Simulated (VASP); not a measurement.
A run of VASP 6.6.1:

File INCAR:

```
  PREC = Accurate
  ENCUT = 600
  EDIFF = 1E-6
  ISMEAR = 0
  SIGMA = 0.05
  LREAL = False
  LASPH = True
  NELM = 100
  ALGO = Normal
  ISIF = 3
  LWAVE = False
  LCHARG = False
  ISPIN = 2
  MAGMOM = 1 3 3 0 0 0
  LORBIT = 11
  LMAXMIX = 6
  METAGGA = R2SCAN
  LMIXTAU = True
  LUSE_VDW = True
  IVDW_NL = 2
  BPARAM = 11.95
  CPARAM = 0.0093
  IBRION = 2
  NSW = 40
  EDIFFG = -0.005
```

File KPOINTS:

```
regular mesh
0
Gamma
  7 7 5
```

The input POSCAR:

```
CeCr2Si2C
1.0
    4.0140000000      0.0000000000      0.0000000000
    0.0000000000      4.0140000000      0.0000000000
    0.0000000000      0.0000000000      5.2870000000
Ce Cr Si C
1 2 2 1
Direct
    0.0000000000      0.0000000000      0.0000000000
    0.5000000000      0.0000000000      0.5000000000
    0.0000000000      0.5000000000      0.5000000000
    0.5000000000      0.5000000000      0.7760000000
    0.5000000000      0.5000000000      0.2240000000
    0.0000000000      0.0000000000      0.5000000000
```

Potentials or basis: VASP PAW PBE potentials, release 64 (Ce, Cr_pv, Si, C).

Run with:

```sh
$ cat potpaw_PBE.64/Ce/POTCAR potpaw_PBE.64/Cr_pv/POTCAR potpaw_PBE.64/Si/POTCAR potpaw_PBE.64/C/POTCAR > POTCAR
$ mpirun -np 1 vasp_std > vasp.out
```

Hardware: 1 thread of Intel(R) Xeon(R) 6975P-C (Granite Rapids), on a shared host.

Question: Estimate the wall time of this run.

Answer: Wall time 26 min on 1 thread of Intel(R) Xeon(R) 6975P-C (Granite Rapids) (shared host), peak memory 0.56 GiB. Counts: scf iterations 77, k points 30, ion steps 7.
